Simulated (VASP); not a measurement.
# LaSi3Rh (I4mm) in VASP: single point with PBEsol

Aim: the single point of LaSi3Rh with PBEsol.

Program: VASP 6.6.1. These are calculated values, not measurements. Logs are shortened: lines on timing, memory, paths and dates and some standing lists are left out, and cuts for length are marked.

### 1 The cell of the first run

The structure is tetragonal, space group I4mm (No. 107). The conventional cell has a = 4.238 Å, b = 4.238 Å, c = 9.799 Å, α = 90.00°, β = 90.00°, γ = 90.00°. La (site symmetry 4mm) has 13 Si at 3.12 to 4.04 Å and 5 Rh at 3.36 to 3.39 Å and 4 La at 4.24 Å within 4.3 Å. Within 3.2 Å of Si (site symmetry 4mm) lie 1 Rh at 2.37 Å and 4 Si at 2.58 Å and 4 La at 3.12 Å. Si (site symmetry 2mm) has 2 Rh at 2.37 Å and 6 Si at 2.58 to 3.00 Å and 2 La at 3.15 Å within 3.2 Å. Within 3.1 Å of Rh (site symmetry 4mm) lie 5 Si at 2.37 Å.

### 2 Single point, PBEsol

File INCAR:

```
ALGO = Normal
EDIFF = 1E-6
ENCUT = 520
GGA = PS
ISIF = 2
ISMEAR = 0
LASPH = T
LCHARG = F
LREAL = F
LWAVE = F
NBANDS = 27
NELM = 100
PREC = Accurate
SIGMA = 0.1
```

File KPOINTS:

```
k-points
0
Gamma
  12 12 12
```

File POSCAR:

```
LaSi3Rh
1.0
   -2.1191611878      2.1191611878      4.8996818586
    2.1191611878     -2.1191611878      4.8996818586
    2.1191611878      2.1191611878     -4.8996818586
La Si Rh
1 3 1
Direct
    0.9996994982      0.9996994982      0.0000000000
    0.4122481910      0.4122481910      0.0000000000
    0.2620143525      0.7620143525      0.5000000000
    0.7620143525      0.2620143525      0.5000000000
    0.6540225959      0.6540225959      0.0000000000
```

Potentials or basis: VASP PAW PBE potentials, release 64 (La, Si, Rh_pv).

Started as:

```bash
cat potpaw_PBE.64/La/POTCAR potpaw_PBE.64/Si/POTCAR potpaw_PBE.64/Rh_pv/POTCAR > POTCAR
mpirun -np 1 vasp_std > vasp.out
```

OUTCAR:

```text
EDIFF = 1E-6
   ENCUT = 520
   GGA = PS
   ISIF = 2
   ISMEAR = 0
   LASPH = T
   LREAL = F
   NELM = 100
   PREC = Accurate

 ion  position               nearest neighbor table
   1  1.000  1.000  0.000-   2 3.12   2 3.12   2 3.12   2 3.12   4 3.15   4 3.15   3 3.15   3 3.15
                             4 3.33   3 3.33   4 3.33   3 3.33   5 3.36   5 3.36   5 3.36   5 3.36
   2  0.412  0.412  0.000-   5 2.37   4 2.58   3 2.58   3 2.58   4 2.58   1 3.12   1 3.12   1 3.12
                             1 3.12
   3  0.262  0.762  0.500-   5 2.37   5 2.37   2 2.58   2 2.58   4 3.00   4 3.00   4 3.00   4 3.00
                             1 3.15   1 3.15   1 3.33   1 3.33
   4  0.762  0.262  0.500-   5 2.37   5 2.37   2 2.58   2 2.58   3 3.00   3 3.00   3 3.00   3 3.00
                             1 3.15   1 3.15   1 3.33   1 3.33
   5  0.654  0.654  0.000-   3 2.37   4 2.37   3 2.37   4 2.37   2 2.37   1 3.36   1 3.36   1 3.36
                             1 3.36   1 3.39

  LATTYP: Found a body centered tetragonal cell.
 ALAT       =     4.2383223756
 C/A-ratio  =     2.3120855019

  Lattice vectors:

 A1 = (  -2.1191611878,   2.1191611878,   4.8996818586)
 A2 = (   2.1191611878,  -2.1191611878,   4.8996818586)
 A3 = (   2.1191611878,   2.1191611878,  -4.8996818586)

Analysis of symmetry for initial positions (statically):
=====================================================================
 Subroutine PRICEL returns:
 Original cell was already a primitive cell.

 Routine SETGRP: Setting up the symmetry group for a
 body centered tetragonal supercell.

 Subroutine GETGRP returns: Found  8 space group operations
 (whereof  8 operations were pure point group operations)
 out of a pool of 16 trial point group operations.

The static configuration has the point symmetry C_4v.

Analysis of symmetry for dynamics (positions and initial velocities):
=====================================================================
 Subroutine PRICEL returns:
 Original cell was already a primitive cell.

 Routine SETGRP: Setting up the symmetry group for a
 body centered tetragonal supercell.

 Subroutine GETGRP returns: Found  8 space group operations
 (whereof  8 operations were pure point group operations)
 out of a pool of 16 trial point group operations.

The dynamic configuration has the point symmetry C_4v.

 Subroutine INISYM returns: Found  8 space group operations
 (whereof  8 operations are pure point group operations),
 and found     1 'primitive' translations

----------------------------------------------------------------------------------------

                                     Primitive cell

  volume of cell :      88.0148

  direct lattice vectors                    reciprocal lattice vectors
    -2.119161188  2.119161188  4.899681859     0.000000000  0.235942411  0.102047442
     2.119161188 -2.119161188  4.899681859     0.235942411  0.000000000  0.102047442
     2.119161188  2.119161188 -4.899681859     0.235942411  0.235942411  0.000000000

  length of vectors
     5.743567758  5.743567758  5.743567758     0.257065170  0.257065170  0.333672958

  position of ions in fractional coordinates (direct lattice)
     0.999699498  0.999699498  0.000000000
     0.412248191  0.412248191  0.000000000
     0.262014353  0.762014353  0.500000000
     0.762014353  0.262014353  0.500000000
     0.654022596  0.654022596  0.000000000

  ion indices of the primitive-cell ions
   primitive index   ion index
                 1           1
                 2           2
                 3           3
                 4           4
                 5           5

----------------------------------------------------------------------------------------

 KPOINTS: k-points

Automatic generation of k-mesh.
 Grid dimensions read from file:
 generate k-points for:   12   12   12

 Generating k-lattice:

  Cartesian coordinates                     Fractional coordinates (reciprocal lattice)
     0.000000000  0.019661868  0.008503953     0.083333333  0.000000000 -0.000000000
     0.019661868  0.000000000  0.008503953     0.000000000  0.083333333 -0.000000000
     0.019661868  0.019661868  0.000000000     0.000000000  0.000000000  0.083333333

  Length of vectors
     0.021422098  0.021422098  0.027806080

  Shift w.r.t. Gamma in fractional coordinates (k-lattice)
     0.000000000  0.000000000  0.000000000

 Subroutine IBZKPT returns following result:
 ===========================================

 Found    163 irreducible k-points:

 Following reciprocal coordinates:
            Coordinates               Weight
  0.000000  0.000000  0.000000      1.000000
  0.083333  0.000000 -0.000000      8.000000
  0.166667 -0.000000  0.000000      8.000000
  0.250000 -0.000000  0.000000      8.000000
  0.333333 -0.000000  0.000000      8.000000
  0.416667  0.000000 -0.000000      8.000000
[... 16 lines left out ...]
  0.500000  0.166667  0.000000     16.000000
 -0.416667  0.166667  0.000000     16.000000
 [... further k-points ...]
   k-points           NKPTS =    163   k-points in BZ     NKDIM =    163   number of bands    NBANDS=     27
   number of dos      NEDOS =    301   number of ions     NIONS =      5
   total plane-waves  NPLWV = 110592
   dimension x,y,z NGX =    48 NGY =   48 NGZ =   48
   dimension x,y,z NGXF=    96 NGYF=   96 NGZF=   96
   ions per type =               1   3   1
   NGX,Y,Z   is equivalent  to a cutoff of  13.89, 13.89, 13.89 a.u.
   NGXF,Y,Z  is equivalent  to a cutoff of  27.79, 27.79, 27.79 a.u.
 SYSTEM =  unknown system
   PREC   = accura    normal or accurate (medium, high low for compatibility)
   ISTART =      0    job   : 0-new  1-cont  2-samecut
   ICHARG =      2    charge: 1-file 2-atom 10-const
   ISPIN  =      1    spin polarized calculation?
   LNONCOLLINEAR =      F non collinear calculations
   LSORBIT =      F    spin-orbit coupling
   LASPH  =      T    aspherical Exc in radial PAW
   ENCUT  =  520.0 eV  38.22 Ry    6.18 a.u.  10.68 10.68 10.68*2*pi/ulx,y,z
   NELM   =    100;   NELMIN=  2; NELMDL= -5     # of ELM steps
   EDIFF  = 0.1E-05   stopping-criterion for ELM
   LREAL  =      F    real-space projection
   EDIFFG = 0.1E-04   stopping-criterion for IOM
   NSW    =      0    number of steps for IOM
   IBRION =     -1    ionic relax: 0-MD 1-quasi-New 2-CG
   NFREE  =      0    steps in history (QN), initial steepest desc. (CG)
   ISIF   =      2    stress and relaxation
   ISYM   =      2    0-nonsym 1-usesym 2-fastsym
   POTIM  = 0.5000    time-step for ionic-motion
   TEBEG  =    0.0;   TEEND  =   0.0 temperature during run
   PSTRESS=    0.0 pullay stress
   NELECT =      38.0000    total number of electrons
   NUPDOWN=      -1.0000    fix difference up-down
   EMIN   =  10.00;   EMAX   =-10.00  energy-range for DOS
   EFERMI =   0.00;   METHOD = LEGACY
   ISMEAR =     0;   SIGMA  =   0.10  broadening in eV -4-tet -1-fermi 0-gaus
   EFERMI_NEDOS =   21; number of points for ismear=-14 and -15
   IALGO  =     38    algorithm
   IMIX   =      4    mixing-type and parameters
     AMIX     =   0.40;   BMIX     =  1.00
     AMIX_MAG =   1.60;   BMIX_MAG =  1.00
  volume/ion in A,a.u.               =      17.60       118.79
  Fermi-wavevector in a.u.,A,eV,Ry     =   1.237326  2.338207 20.830182  1.530975
  Thomas-Fermi vector in A             =   2.371898
   LORBIT       =      0    0 simple, 1 ext, 2 COOP (PROOUT), +10 PAW based schemes
   GGA     = PS    functional components
   LHFCALC =     F    Hartree Fock is set to
   AEXX    =    0.0000 exact exchange contribution
   IVDW    =     0    specifies the selected vdW correction
   LEPSILON=     F    determine dielectric tensor
   LRPA    =     F    only Hartree local field effects (RPA)
 non-spin polarized calculation
 Gauss-broadening in eV      SIGMA  =   0.10
  energy-cutoff  :      520.00
  volume of cell :       88.01
 maximum number of plane-waves:      2390
 NGX is ok and might be reduce to    48
   NGX = 21   NGY = 21   NGZ = 21

 number of electron      38.0000001 magnetization

 Free energy of the ion-electron system (eV)
  ---------------------------------------------------
  ext. energy  EPLUGINS =         0.00000000
  ---------------------------------------------------
  free energy    TOTEN  =       -35.29384818 eV

  energy without entropy =      -35.28416024  energy(sigma->0) =      -35.28900421

 E-fermi :   9.9584     XC(G=0): -11.3859

 val. band max:        9.9457805970   @ k =   0.1667   0.1667   0.0000
 cond. band min:       9.9600826939   @ k =  -0.3333  -0.4167   0.1667
 fundamental gap:      0.0143020969
 Fermi energy:         9.9584253619

 k-point     1 :       0.0000    0.0000    0.0000
  band No.  band energies     occupation
      1     -36.6970      2.00000
      2     -36.6970      2.00000
      3     -36.6791      2.00000
      4     -22.2575      2.00000
      5      -6.2799      2.00000
      6      -5.9951      2.00000
[... 19 lines left out ...]
     26      12.7069      0.00000
     27      12.8147      0.00000

 k-point     2 :       0.0833    0.0000   -0.0000
  band No.  band energies     occupation
      1     -36.6972      2.00000
      2     -36.6970      2.00000
      3     -36.6791      2.00000
      4     -22.2561      2.00000
      5      -6.2806      2.00000
      6      -6.0292      2.00000
[... 19 lines left out ...]
     26      12.7154      0.00000
     27      12.8197      0.00000

 k-point     3 :       0.1667   -0.0000    0.0000
  band No.  band energies     occupation
      1     -36.6976      2.00000
      2     -36.6970      2.00000
      3     -36.6790      2.00000
      4     -22.2523      2.00000
      5      -6.2839      2.00000
      6      -6.1165      2.00000
[... 19 lines left out ...]
     26      12.7312      0.00000
     27      12.8417      0.00000

 k-point     4 :       0.2500   -0.0000    0.0000
  band No.  band energies     occupation
      1     -36.6983      2.00000
      2     -36.6969      2.00000
      3     -36.6790      2.00000
      4     -22.2469      2.00000
      5      -6.3032      2.00000
      6      -6.2120      2.00000
[... 19 lines left out ...]
     26      12.7291      0.00000
     27      12.8376      0.00000
[... 516 lines left out ...]
      4     -22.2331      2.00000
      5      -6.4116      2.00000
      6      -6.2490      2.00000
[... 19 lines left out ...]
     26      12.6712      0.00000
     27      12.7835      0.00000

 k-point    23 :       0.5000    0.1667    0.0000
  band No.  band energies     occupation
      1     -36.6995      2.00000
      2     -36.6975      2.00000
      3     -36.6787      2.00000
      4     -22.2319      2.00000
      5      -6.4337      2.00000
      6      -6.2409      2.00000
[... 19 lines left out ...]
     26      12.6796      0.00000
     27      12.7706      0.00000

 k-point    24 :      -0.4167    0.1667    0.0000
  band No.  band energies     occupation
      1     -36.6993      2.00000
      2     -36.6975      2.00000
      3     -36.6788      2.00000
      4     -22.2334      2.00000
      5      -6.4076      2.00000
      6      -6.2336      2.00000
[... 19 lines left out ...]
     26      12.6827      0.00000
     27      12.7952      0.00000

 [... further k-points ...]
[... 5 lines left out ...]
  --------------------------------------------------------------------------------------
  -------------------------------------------------------------------------------------
  Total        0.0389175      0.0389175      0.0350630      0.0000000      0.0000000      0.0000000
  in kB        0.7084341      0.7084341      0.6382684      0.0000000      0.0000000      0.0000000
  external PRESSURE =       0.6850455 kB  Pullay stress =       0.0000000 kB

 VOLUME and BASIS-vectors are now :
 -----------------------------------------------------------------------------
  energy-cutoff  :      520.00
  volume of cell :       88.01
      direct lattice vectors                 reciprocal lattice vectors
    -2.119161188  2.119161188  4.899681859     0.000000000  0.235942411  0.102047442
     2.119161188 -2.119161188  4.899681859     0.235942411  0.000000000  0.102047442
     2.119161188  2.119161188 -4.899681859     0.235942411  0.235942411  0.000000000

 POSITION                                       TOTAL-FORCE (eV/Angst)
 -----------------------------------------------------------------------------------
      0.00000      0.00000      9.79642         0.000000      0.000000      0.002838
      0.00000      0.00000      4.03977         0.000000      0.000000     -0.003820
      2.11916      0.00000      2.56757        -0.000000      0.000000      0.007252
      0.00000      2.11916      2.56757         0.000000     -0.000000      0.007252
      0.00000      0.00000      6.40901        -0.000000     -0.000000     -0.013522
 -----------------------------------------------------------------------------------
    total drift:                                0.000000      0.000000     -0.000101

  FREE ENERGIE OF THE ION-ELECTRON SYSTEM (eV)
  ---------------------------------------------------
  free  energy   TOTEN  =       -35.2938481792 eV

  energy  without entropy=      -35.2841602394  energy(sigma->0) =      -35.28900421
```

Wall time 16 min (1 thread of AMD EPYC 7R13 (Zen 3), shared host); peak memory 0.62 GiB.

What came out:

| Property | Result |
| --- | --- |
| Free energy | -35.2938 eV |
| Pressure | 0.1 GPa |
| Largest force | 0.014 eV/Å |
| Band gap on the k mesh | zero (bands 19 and 20 overlap by 1.72 eV) |

Forces in eV/Å, atoms in the order of the input:
```
La   0.000  0.000  0.003
Si   0.000  0.000 -0.004
Si   0.000  0.000  0.007
Si   0.000  0.000  0.007
Rh   0.000  0.000 -0.014
```

Levels at points of the mesh, in eV from the Fermi level:
```tsv
k point	band 15	band 16	band 17	band 18	band 19	band 20	band 21	band 22	band 23	band 24
(0.00, 0.00, 0.00)	-3.06	-2.63	-1.76	-1.76	0.28	0.28	1.23	1.46	2.25	2.44
(0.50, 0.00, 0.00)	-3.09	-2.57	-2.16	-1.37	-0.51	-0.02	1.52	1.81	2.38	2.54
(0.50, 0.50, 0.00)	-3.04	-2.73	-2.65	-2.14	-1.87	1.98	2.18	2.36	2.61	2.62
(0.50, 0.50, 0.50)	-2.46	-2.46	-2.26	-0.23	0.75	0.75	1.47	1.52	2.06	2.32
```

Caveat: the PAW data sets were made with another functional, which shifts forces and pressure a little; spin-orbit coupling is left out, which moves the levels of the heavy elements.
